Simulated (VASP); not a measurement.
## VASP 6.6.1 run: LaOF

INCAR

```
EDIFF = 1E-7
NSW = 0
LWAVE = .FALSE.
NELM = 80
ENCUT = 600
LCHARG = .FALSE.
LREAL = .FALSE.
NBANDS = 33
ISMEAR = -1
GGA = PE
IBRION = -1
ISIF = 2
LASPH = .TRUE.
PREC = Accurate
SIGMA = 0.02
```

KPOINTS

```
KPOINTS created by Atomic Simulation Environment
0
Gamma
6 6 4
0 0 0
```

POSCAR

```
La O  F
 1.0000000000000000
     4.1532871423000000    0.0000000000000000    0.0000000000000000
     0.0000000000000000    4.1532871423000000    0.0000000000000000
     0.0000000000000000    0.0000000000000000    5.9344952324999998
 La  O   F
   2   2   2
Cartesian
  0.0000000000000000  2.0766435711499995  4.2266796030075611
  2.0766435711499995  0.0000000000000000  1.7078156294924391
  0.0000000000000000 -0.0000000000000000  2.9672476162499999
  2.0766435711499995  2.0766435711499995  2.9672476162499999
 -0.0000000000000000  0.0000000000000000 -0.0000000000000000
  2.0766435711499995  2.0766435711499995 -0.0000000000000000
```

The recommended PBE PAW datasets give the neutral cell 48 valence electrons.

Command

```
mpirun -np 1 vasp_std
```

Question: How does this run end, and what does it give?

Answer: It converged. Results: gap between bands v and c on the k mesh 4.56 eV; least direct gap on the k mesh 4.61 eV; pressure -4.3 GPa; largest force 0.08 eV/Å. Band v is the last that the valence electrons fill when counted band by band, and c is the next.

OSZICAR

```
N       E                     dE             d eps       ncg     rms          rms(c)
DAV:   1     0.642890401885E+03    0.64289E+03   -0.20454E+04  2028   0.245E+03
DAV:   2     0.147376758096E+03   -0.49551E+03   -0.44472E+03  2364   0.392E+02
DAV:   3    -0.237523565873E+02   -0.17113E+03   -0.16439E+03  2972   0.233E+02
DAV:   4    -0.508823049315E+02   -0.27130E+02   -0.26700E+02  3350   0.840E+01
DAV:   5    -0.523782688222E+02   -0.14960E+01   -0.14869E+01  3450   0.218E+01    0.145E+01
DAV:   6    -0.464213937053E+02    0.59569E+01   -0.43917E+01  3200   0.353E+01    0.631E+00
DAV:   7    -0.465799555177E+02   -0.15856E+00   -0.43064E+00  3736   0.159E+01    0.358E+00
DAV:   8    -0.465890956968E+02   -0.91402E-02   -0.13658E+00  3376   0.711E+00    0.174E+00
DAV:   9    -0.465543381532E+02    0.34758E-01   -0.17166E-01  3344   0.289E+00    0.908E-01
DAV:  10    -0.465498866509E+02    0.44515E-02   -0.18290E-01  3200   0.235E+00    0.253E-01
DAV:  11    -0.465532058939E+02   -0.33192E-02   -0.21943E-02  3280   0.106E+00    0.107E-01
DAV:  12    -0.465533804825E+02   -0.17459E-03   -0.21963E-03  3560   0.327E-01    0.592E-02
DAV:  13    -0.465533902138E+02   -0.97313E-05   -0.37238E-04  3296   0.113E-01    0.300E-02
DAV:  14    -0.465534358935E+02   -0.45680E-04   -0.24417E-04  3520   0.882E-02    0.225E-02
DAV:  15    -0.465534341403E+02    0.17533E-05   -0.54237E-05  3304   0.471E-02    0.131E-02
DAV:  16    -0.465534316083E+02    0.25319E-05   -0.12469E-05  3448   0.218E-02    0.495E-03
DAV:  17    -0.465534313980E+02    0.21035E-06   -0.77506E-06  3256   0.153E-02    0.192E-03
DAV:  18    -0.465534314303E+02   -0.32323E-07   -0.57147E-07  2736   0.565E-03
   1 F= -.46553431E+02 E0= -.46553431E+02  d E =-.193488E-11
```

On sound settings PBE gives a gap of 4.56 eV on its mesh and a pressure of -4.2 GPa for the intended cell.

Time and hardware: the VASP run behind this (6 atoms in its input) took 3.2 min of wall time on one MPI rank of Intel Xeon Platinum 8488C. The host was shared with other jobs, which can slow a run.
